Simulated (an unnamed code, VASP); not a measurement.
## Al8Ga3P13O48 (P_Ga): VASP beside the unnamed code

One calculation is typed for both programs; each brings its own data sets. How far apart do they land? The cell is taken from a series of runs on this material, whose earlier steps may have relaxed, scaled, displaced or heated it; both programs get it as it stands.

Calculated with the unnamed code; plane waves, with VASP 6.6.1 beside it; PBEsol.

### 1. Set-up

The cell holds 72 atoms: 8 Al, 3 Ga, 13 P and 48 O. Cell: a = 9.916 Å, b = 9.916 Å, c = 11.035 Å, α = 90.6°, β = 90.6°, γ = 60.3°. It derives from Al2GaP3O12 (Al2GaP3O12 (C2)). Nearest the centre at fractional (0.733, 0.267, 0.500): P18 at 0.46 Å, O49 at 1.41 Å, O52 at 1.41 Å, O60 at 1.96 Å, O57 at 1.96 Å, P23 at 2.89 Å, P14 at 2.89 Å, P20 at 3.21 Å.

Structure file:

```cif
data_structure
_symmetry_space_group_name_H-M 'P 1'
_symmetry_Int_Tables_number 1
_cell_length_a 9.9156
_cell_length_b 9.9156
_cell_length_c 11.0346
_cell_angle_alpha 90.623
_cell_angle_beta 90.623
_cell_angle_gamma 60.269
_cell_volume 942.03
loop_
_atom_site_label
_atom_site_type_symbol
_atom_site_fract_x
_atom_site_fract_y
_atom_site_fract_z
_atom_site_occupancy
Al1 Al 0.27916 0.49916 0.17579 1
Al2 Al 0.00785 0.22680 0.83835 1
Al3 Al 0.25627 0.00579 0.16755 1
Al4 Al 0.99466 0.74397 0.83266 1
Al5 Al 0.77175 0.50361 0.16508 1
Al6 Al 0.49644 0.22876 0.83542 1
Al7 Al 0.77346 0.99203 0.16193 1
Al8 Al 0.50096 0.72101 0.82439 1
Ga9 Ga 0.23772 0.26614 0.50156 1
Ga10 Ga 0.23288 0.76747 0.50012 1
Ga11 Ga 0.73403 0.76221 0.49865 1
P12 P 0.23298 0.26986 0.00774 1
P13 P 0.26909 0.99971 0.66789 1
P14 P 0.52218 0.22729 0.34000 1
P15 P 0.23971 0.76050 0.00021 1
P16 P 0.26301 0.50622 0.66788 1
P17 P 0.49399 0.73763 0.33218 1
P18 P 0.77989 0.21985 0.50024 1
P19 P 0.73973 0.26039 0.00028 1
P20 P 0.74396 0.00969 0.68026 1
P21 P 0.99042 0.25644 0.32005 1
P22 P 0.73072 0.76681 0.99229 1
P23 P 0.77252 0.47774 0.66006 1
P24 P 0.00063 0.73093 0.33254 1
O25 O 0.20575 0.45355 0.55611 1
O26 O 0.45177 0.35885 0.24697 1
O27 O 0.35221 0.20748 0.90573 1
O28 O 0.05775 0.29167 0.43551 1
O29 O 0.15399 0.05511 0.77409 1
O30 O 0.28840 0.14978 0.10988 1
O31 O 0.21551 0.42167 0.05985 1
O32 O 0.40791 0.37158 0.72411 1
O33 O 0.39795 0.19751 0.39406 1
O34 O 0.07649 0.29951 0.95440 1
O35 O 0.10555 0.09185 0.27330 1
O36 O 0.29941 0.13117 0.62858 1
O37 O 0.20126 0.95375 0.55884 1
O38 O 0.42568 0.86802 0.23817 1
O39 O 0.35658 0.69851 0.89537 1
O40 O 0.04666 0.79859 0.44167 1
O41 O 0.13223 0.57489 0.76155 1
O42 O 0.30191 0.64350 0.10497 1
O43 O 0.21410 0.91812 0.04627 1
O44 O 0.42293 0.86125 0.71035 1
O45 O 0.36974 0.69716 0.37358 1
O46 O 0.08213 0.78595 0.95420 1
O47 O 0.13912 0.57718 0.28997 1
O48 O 0.30369 0.63030 0.62646 1
O49 O 0.72416 0.39968 0.55569 1
O50 O 0.95991 0.37699 0.22079 1
O51 O 0.86210 0.20122 0.89997 1
O52 O 0.60016 0.27562 0.44445 1
O53 O 0.62334 0.04082 0.77954 1
O54 O 0.79915 0.13771 0.10034 1
O55 O 0.71340 0.41490 0.05400 1
O56 O 0.92480 0.35633 0.71758 1
O57 O 0.83007 0.27547 0.34837 1
O58 O 0.58505 0.28691 0.94672 1
O59 O 0.64357 0.07497 0.28251 1
O60 O 0.72480 0.17010 0.65131 1
O61 O 0.70893 0.94185 0.56510 1
O62 O 0.94516 0.84619 0.22645 1
O63 O 0.85064 0.71164 0.89003 1
O64 O 0.54630 0.79532 0.44392 1
O65 O 0.64098 0.54831 0.75309 1
O66 O 0.79321 0.64743 0.09418 1
O67 O 0.70105 0.92327 0.04575 1
O68 O 0.90852 0.89524 0.72731 1
O69 O 0.86921 0.70051 0.37177 1
O70 O 0.57890 0.78430 0.94020 1
O71 O 0.62885 0.59257 0.27633 1
O72 O 0.80240 0.60183 0.60588 1
```

### 2. The unnamed code: single point, PBEsol, pair 1

The unnamed code runs on its default PAW (the set named soft_2) files.

With cell and atoms fixed, the geometry can't cause a difference; cores, projectors, grids and the points listed under the comparison can.

input.yaml

```yaml
crystal:
  checkpoint: "../q0.relax.run"
  host: checkpoint
basis:
  ecutwfc: 420
  xc_grid: 2
hamiltonian:
  xc: pbesol
kpoints:
  mp_grid: { grid: [2, 2, 2], shift: [0.5, 0.5, 0.5] }
scf:
  occupations: { method: fermi_dirac, width: 0.01 }
  max_iter: 100
output:
  forces: true
  eigenvalues: true
  charged_corrections:
    epsilon: [2.54, 2.5, 2.55]
    static_epsilon: [5.26, 4.93, 5.05]
    defect_position: [0.733436, 0.266564, 0.5]
  eigenstates: { localisation: true }
  populations: true
  band_densities: [{ bands: [v1, v1] }, { bands: [c1, c1] }]
  write_density: true
  write_potential: true
  volumetric_format: npy
  elf: true
checkpoint:
  read: "../q0.relax.run"
  write: "../q0.point.run"
  compress: false
  write_wavefunctions: false
  write_every: 100000
```

On the command line:

```bash
> dft run input.yaml --threads 4 --pin off --max-ram 7536MiB --backend cpu --events-out ev --progress --plain --runs-dir out
```

Numbers of over 12 decimals in the logs are rounded to 6 here.

The program printed:

```text
crystal.checkpoint: the structure is that of <dir>, a `relax` run, at its step 17: its result, under pbesol at a charge of 0 e; 72 atoms read, 0 with a starting moment; crystal.structure_sha256 for this input is
Engine: dft, aarch64-unknown-linux-gnu
Pseudopotentials: kind: paw
Pseudopotential: Al, paw, valence charge 3, recommended cutoff 420 eV (normal), Al.paw
Pseudopotential: Ga, paw, valence charge 13, recommended cutoff 420 eV (normal), Ga.paw
Pseudopotential: P, paw, valence charge 5, recommended cutoff 420 eV (normal), P.paw
Pseudopotential: O, paw, valence charge 6, recommended cutoff 420 eV (normal), O.paw
Functional definition: PBEsol
  exchange = pbesol_x
  correlation = pbesol_c
Crystal: 72 atoms, lattice volume = 942.028 Å³
Basis set: ecut = 420 eV, 18429 PW (Γ), exchange–correlation on 144×144×150 points (8 copies of the dense FFT grid, shifted against one another)
Bands: 280, of which v1, the nominal top of the filled ones, is band 208 counted from 1 (207 counted from 0)
Symmetry: 1 space group operations
Space group: P1 (ITA 1), of the structure as read, at distance tolerance 9.8e-5 Å
k-points: 4 of 8 (time reversal used)
Non-local potential: Al, projectors of the file, l = 0: 2, l = 1: 2, l = 2: 1
Non-local potential: Ga, projectors of the file, l = 0: 2, l = 1: 2, l = 2: 3, l = 3: 1
Non-local potential: P, projectors of the file, l = 0: 2, l = 1: 2, l = 2: 2
Non-local potential: O, projectors of the file, l = 0: 2, l = 1: 2, l = 2: 1
PAW form: soft (Blöchl's): semilocal exchange-correlation on the pseudo side does not see the compensation charge
PAW frozen core: Al, regenerated for the run's functional, and the local potential with it (the file was generated under x = pbe(κ = 0.804, μ = 0.219515), c = pbe(β = 0.066725))
PAW frozen core: Ga, regenerated for the run's functional, and the local potential with it (the file was generated under x = pbe(κ = 0.804, μ = 0.219515), c = pbe(β = 0.066725))
PAW frozen core: P, regenerated for the run's functional, and the local potential with it (the file was generated under x = pbe(κ = 0.804, μ = 0.219515), c = pbe(β = 0.066725))
PAW frozen core: O, regenerated for the run's functional, and the local potential with it (the file was generated under x = pbe(κ = 0.804, μ = 0.219515), c = pbe(β = 0.066725))
PAW one-centre angular grid: Al, 110 points (default); XC on 64 Gauss nodes
PAW one-centre angular grid: Ga, 590 points (default); XC on 64 Gauss nodes
PAW one-centre angular grid: P, 110 points (default); XC on 64 Gauss nodes
PAW one-centre angular grid: O, 110 points (default); XC on 64 Gauss nodes
Initial density: read from a saved state, or passed on in memory by an earlier SCF of this step, an earlier step, the calling program or the single point that the run made first
Stability of the state it starts from, as read at its close in the unpolarized treatment: not read negative (Ritz values of 1 − χ₀K, real part plus size of imaginary part, from 1.0 to 1.2, by its mixing steps under no symmetry)
Initial wavefunctions: pseudopotential atomic-orbital guess — the wavefunctions supplied were not used: k-point sampling differs
Functional: x = pbesol(κ = 0.804, μ = 0.123457), c = pbesol(β = 0.046)
iter 1 solved again at ethr=8.53e-8 eV; its pass at ethr=3.10e-3 eV (dr2=3.55e-4 eV) is discarded
SCF iter   1: F=—  HF=-52022.337301 eV  |F-HF|=—  |Δ(HF+E_count)|=         —  Δρ=1.22e-4  dr2=6.57e-5  ethr=8.53e-8  ⟨swp⟩=8.0  Hψ=10540  notcnv=0
preconditioner: auto → Resta (q_TF=auto, 2.381 Å⁻¹)  ε∞=3.1  [insulator: Δε(μ)=3.748 eV  Ē_g=16.836 eV  σ=0.010 eV  W_gap=1.00  n_scr=212 (ndim 8)  ℏωp=24.7 eV  f_vac=0.135  D(μ)=0.00/eV (n_scr^D=0)  ε∞_Penn≈3.1]
SCF iter   2: F=—  HF=-52022.336140 eV  |F-HF|=—  |Δ(HF+E_count)|=   1.16e-3  Δρ=5.76e-5  dr2=1.11e-5  ethr=1.58e-8  ⟨swp⟩=3.0  Hψ=1998  notcnv=0
SCF iter   3: F=—  HF=-52022.336140 eV  |F-HF|=—  |Δ(HF+E_count)|=   8.83e-7  Δρ=2.06e-5  dr2=2.43e-6  ethr=2.66e-9  ⟨swp⟩=2.0  Hψ=1958  notcnv=0
SCF iter   4: F=—  HF=-52022.336140 eV  |F-HF|=—  |Δ(HF+E_count)|=   6.24e-8  Δρ=4.31e-6  dr2=1.84e-7  ethr=5.83e-10  ⟨swp⟩=3.0  Hψ=1913  notcnv=0
SCF iter   5: F=-52022.336140 eV  HF=-52022.336140 eV  |F-HF|=1.01e-8  |Δ(HF+E_count)|=   7.26e-8  Δρ=2.49e-6  dr2=5.24e-8  ethr=2.40e-11  ⟨swp⟩=15.0  Hψ=7788  notcnv=0
SCF 1 converged in 5 iterations: F = -52022.336140 eV  dr2 = 5.24e-8
  greatest PAW one-centre occupation: 0.996 electrons in one spin orbital (limit 2), on the Ga atom at site 56 (counted from 0), in its partial waves of l = 2
SCF converged after 5 iterations
Free energy (F): -52022.336140 eV
Harris-Foulkes:  -52022.336140 eV  (|F-HF|=1.01e-8)
Internal energy: -52022.336140 eV  (E = F + TS)
E sigma→0 (E₀):  -52022.336140 eV
Fermi energy:    5.981794 eV
--- Per-component energies (eV) ---
[...]
k-point 2: bands = [... 204 lower, 2.2947, 2.3263, 2.3711, 4.1043, 8.0562, 8.3095, 8.5936, 8.7346, ... 68 higher]
  k-point 3: bands = [... 204 lower, 2.2950, 2.3239, 2.3720, 4.1043, 8.0563, 8.3096, 8.5936, 8.7345, ... 68 higher]
--- Löwdin populations: 72 sites ---
  site symbol       q [e]
     0     Al      1.6079
     1     Al      1.6096
     2     Ga     11.8711
     3      P      2.7735
     4      P      2.7895
     5      P      2.7830
     6      O      6.7212
     7      O      6.7765
     8      O      6.7914
     9      O      6.7200
    10      O      6.7874
    11      O      6.7926
    12      O      6.7850
    13      O      6.7798
    14      O      6.7169
    15      O      6.7847
    16      O      6.7865
    17      O      6.7132
    18     Al      1.6103
    19     Al      1.6102
    20     Ga     11.8838
    21      P      2.7727
    22      P      2.7864
    23      P      2.7866
[...]
64      O      6.7765
    65      O      6.7913
    66      O      6.7848
    67      O      6.7860
    68      O      6.7131
    69      O      6.7851
    70      O      6.7796
    71      O      6.7168
  spilling = 0.013753 (of n_electrons = 416.000000)
--- Band densities, each state counted as filled ---
  window                                       electrons  max residual (eV)  cut levels
  bands: [v1, v1]                               2.000000             3.4e-9           0
  bands: [c1, c1]                               2.000000             2.3e-4           0
```

Elapsed: 86 s, on 4 threads of Arm Neoverse V2, shared host; peak memory 4.7 GiB.

In the SCF lines HF is the Harris–Foulkes energy and dr2 the Hartree energy of the density residual, in eV; the loop may stop once dr2 is under the threshold and the program's other checks hold. Hψ counts applications of the Hamiltonian.

### 3. VASP: single point, PBEsol, pair 1

The same cell, functional, mesh and smearing now go to VASP, with its own data sets.

Lines of VASP's logs that name or quote its potential files are left out.

INCAR

```
SYSTEM = Al8Ga3P13O48
PREC = Accurate
ENCUT = 520
EDIFF = 1E-06
NELM = 120
ISMEAR = -1
SIGMA = 0.01
LREAL = Auto
ALGO = Normal
GGA = PS
NBANDS = 264
LORBIT = 11
LWAVE = .FALSE.
LCHARG = .FALSE.
ISIF = 2
ISYM = 0
LASPH = .TRUE.
GGA_COMPAT = .FALSE.
EFERMI = MIDGAP
KPAR = 4
```

POSCAR

```
Al8Ga3P13O48
1.0
    8.5754128112     -4.9779479945     -0.0427180058
    8.5754128112      4.9779479945     -0.0427180058
   -0.0838676572      0.0000000000     11.0343038487
Al Ga P O
8 3 13 48
Direct
    0.2791556617      0.4991610729      0.1757854321
    0.0078499493      0.2267975599      0.8383478423
    0.2562703152      0.0057917239      0.1675517274
    0.9946630152      0.7439719271      0.8326598113
    0.7717516177      0.5036098103      0.1650837092
    0.4964421558      0.2287574637      0.8354183938
    0.7734631364      0.9920281844      0.1619252118
    0.5009649171      0.7210060915      0.8243928681
    0.2377226322      0.2661369166      0.5015593724
    0.2328779631      0.7674654121      0.5001207018
    0.7340266947      0.7622147190      0.4986457314
    0.2329783985      0.2698600035      0.0077443171
    0.2690934307      0.9997149950      0.6678886521
    0.5221769668      0.2272898575      0.3400012248
    0.2397088451      0.7604997549      0.0002079810
    0.2630062452      0.5062164219      0.6678833071
    0.4939900851      0.7376295825      0.3321769060
    0.7798941182      0.2198535705      0.5002411860
    0.7397304806      0.2603886276      0.0002778819
    0.7439616036      0.0096892444      0.6802619234
    0.9904224669      0.2564401397      0.3200522991
    0.7307236178      0.7668140344      0.9922910632
    0.7725240025      0.4777432119      0.6600561300
    0.0006304570      0.7309275026      0.3325406943
    0.2057517660      0.4535505298      0.5561101872
    0.4517680517      0.3588525398      0.2469684271
    0.3522052987      0.2074763538      0.9057251674
    0.0577455178      0.2916661550      0.4355084542
    0.1539920797      0.0551074666      0.7740856552
    0.2884003743      0.1497837188      0.1098811544
    0.2155050660      0.4216732213      0.0598464493
    0.4079120524      0.3715841507      0.7241077307
    0.3979483416      0.1975058168      0.3940561636
    0.0764895893      0.2995103838      0.9543991737
    0.1055533876      0.0918515360      0.2733020339
    0.2994144977      0.1311656037      0.6285754973
    0.2012560581      0.9537491769      0.5588390380
    0.4256811308      0.8680164606      0.2381749528
    0.3565798679      0.6985056408      0.8953713897
    0.0466590360      0.7985911898      0.4416742528
    0.1322344824      0.5748884975      0.7615513192
    0.3019104661      0.6435022763      0.1049654092
    0.2140996006      0.9181171221      0.0462652431
    0.4229265414      0.8612547417      0.7103484319
    0.3697441148      0.6971591955      0.3735820828
    0.0821291929      0.7859531476      0.9542010379
    0.1391185315      0.5771837096      0.2899741278
    0.3036898379      0.6303036652      0.6264566981
    0.7241556539      0.3996792180      0.5556886116
    0.9599073180      0.3769872469      0.2207850876
    0.8620955250      0.2012163190      0.8999694218
    0.6001592832      0.2756215299      0.4444461246
    0.6233408651      0.0408170741      0.7795384217
    0.7991542688      0.1377113250      0.1003378139
    0.7133977401      0.4149027671      0.0540011603
    0.9248002371      0.3563289678      0.7175803152
    0.8300656618      0.2754706713      0.3483735034
    0.5850459788      0.2869120859      0.9467236035
    0.6435707654      0.0749696219      0.2825069151
    0.7247965561      0.1701002533      0.6513105190
    0.7089340135      0.9418516864      0.5651011650
    0.9451629913      0.8461855688      0.2264494656
    0.8506371174      0.7116432581      0.8900285034
    0.5462972659      0.7953245528      0.4439180786
    0.6409818451      0.5483050356      0.7530934136
    0.7932065114      0.6474280185      0.0941836209
    0.7010450056      0.9232688571      0.0457480113
    0.9085219315      0.8952413623      0.7273057452
    0.8692130785      0.7005097568      0.3717678762
    0.5789043600      0.7843043751      0.9401991623
    0.6288514234      0.5925718033      0.2763269248
    0.8023997939      0.6018292940      0.6058794461
```

KPOINTS

```
Points of the shifted mesh
8
Reciprocal
 0.2500000000  0.2500000000  0.2500000000 1
 0.2500000000  0.2500000000  0.7500000000 1
 0.2500000000  0.7500000000  0.2500000000 1
 0.2500000000  0.7500000000  0.7500000000 1
 0.7500000000  0.2500000000  0.2500000000 1
 0.7500000000  0.2500000000  0.7500000000 1
 0.7500000000  0.7500000000  0.2500000000 1
 0.7500000000  0.7500000000  0.7500000000 1
```

Potentials, in the order of the species: Al, Ga_d, P and O (PBE family, release 64).

On the command line:

```bash
> mpirun -np 8 vasp_std
```

The program printed:

```text
[banner, memory and clock lines left out]
running    8 mpi-ranks, on    1 nodes
[...]
|                                                                             |
|           W    W    AA    RRRRR   N    N  II  N    N   GGGG   !!!           |
|           W    W   A  A   R    R  NN   N  II  NN   N  G    G  !!!           |
|           W    W  A    A  R    R  N N  N  II  N N  N  G       !!!           |
|           W WW W  AAAAAA  RRRRR   N  N N  II  N  N N  G  GGG   !            |
|           WW  WW  A    A  R   R   N   NN  II  N   NN  G    G                |
|           W    W  A    A  R    R  N    N  II  N    N   GGGG   !!!           |
|                                                                             |
|     For optimal performance we recommend to set                             |
|       NCORE = 2 up to number-of-cores-per-socket                            |
|     NCORE specifies how many cores store one orbital (NPAR=cpu/NCORE).      |
|     This setting can greatly improve the performance of VASP for DFT.       |
[...]
|                                                                             |
|     You enforced a specific xc type in the INCAR file but a different       |
|     [... a line on the potential file left out ...]
|     I HOPE YOU KNOW WHAT YOU ARE DOING!                                     |
|                                                                             |

 LDA part: xc-table for (Slater+PW92), standard interpolation
 POSCAR, INCAR and KPOINTS ok, starting setup
[...]
entering main loop
       N       E                     dE             d eps       ncg     rms          rms(c)
DAV:   1     0.470947040262E+04    0.47095E+04   -0.18782E+05  4224   0.165E+03
DAV:   2     0.773498404957E+02   -0.46321E+04   -0.43429E+04  5112   0.434E+02
DAV:   3    -0.568158011524E+03   -0.64551E+03   -0.63345E+03  5120   0.187E+02
DAV:   4    -0.610565690235E+03   -0.42408E+02   -0.42146E+02  6128   0.487E+01
[...]
DAV:  16    -0.545517057648E+03    0.68661E-05   -0.19313E-05  6008   0.242E-02    0.899E-03
DAV:  17    -0.545517056700E+03    0.94803E-06   -0.21854E-05  5912   0.183E-02    0.466E-03
DAV:  18    -0.545517057292E+03   -0.59259E-06   -0.66619E-06  4616   0.728E-03
   1 F= -.54551706E+03 E0= -.54551706E+03  d E =0.000000E+00
```

Parts of OUTCAR (step 3):

```text
 POSITION                                       TOTAL-FORCE (eV/Angst)
 -----------------------------------------------------------------------------------
      6.65964      1.09518      1.90642         0.015115     -0.018503      0.010429
      1.94189      1.08991      9.24056         0.000402     -0.003319     -0.003431
      2.23324     -1.24687      1.83762         0.007466     -0.008804     -0.003421
     14.83968     -1.24793      9.11355        -0.010747     -0.009829      0.008627
     10.92291     -1.33480      1.76710         0.001877      0.008039      0.006572
      6.14882     -1.33252      9.18728        -0.005044      0.015418     -0.003313
     15.12624      1.08801      1.71131         0.001401     -0.006039      0.010721
     10.40977      1.09535      9.04440        -0.016034     -0.020979     -0.011597
      4.27874      0.14144      5.51283         0.001358      0.018693     -0.013427
      8.53641      2.66115      5.47575         0.000481      0.019201     -0.004264
     12.78907      0.14032      5.43829        -0.000409      0.017328      0.004108
      4.31140      0.18359      0.06397         0.003790      0.008640      0.004263
     10.82454      3.63700      7.31549         0.023283     -0.016902      0.012072
      6.39847     -1.46793      3.71966         0.013928     -0.006562      0.035050
[...]
-----------------------------------------------------------------------------------
    total drift:                               -0.002054      0.003697     -0.002998

  FREE ENERGIE OF THE ION-ELECTRON SYSTEM (eV)
  ---------------------------------------------------
  free  energy   TOTEN  =      -545.5170572924 eV

  energy  without entropy=     -545.5170572924  energy(sigma->0) =     -545.51705729

[... 2 further parts left out ...]
[key lines of the parts left out:]
E-fermi :   4.2633
```

The run ends at a pressure of -0.29 GPa, with forces up to 0.093 eV/Å.

### 4. Side by side

Known differences besides the potentials themselves: the cutoff is 420 eV in the unnamed code and 520 eV in VASP (PREC = Accurate, projectors in real space); the unnamed code makes its cores anew for this functional, VASP keeps those of its PBE data sets. Total energies have different zeros and are not compared.

Compared:

| quantity | unnamed code | VASP | difference |
| --- | --- | --- | --- |
| gap on the k mesh (eV) | 3.746 | 3.773 | -0.027 |

The largest component of a force difference here is 104 meV/Å. A gap on the mesh is an upper bound, since the band edges may lie between its points.

(Part 1 of 2 ends here.)

[Lines on the potential files, build, host, timing and source positions are cut from VASP's logs without a mark.]

[Logs are printed without paths, hosts, clocks, repeated set-up lines and the standing remarks that a program may print on its own settings, such as how far it seeks lower states.]

[Hosts, paths, dates, database ids (printed as entryN), source tags and the programs' standing remarks are cut or masked in the printed files.]

[VASP runs that did not converge can be left out without a line of their own.]
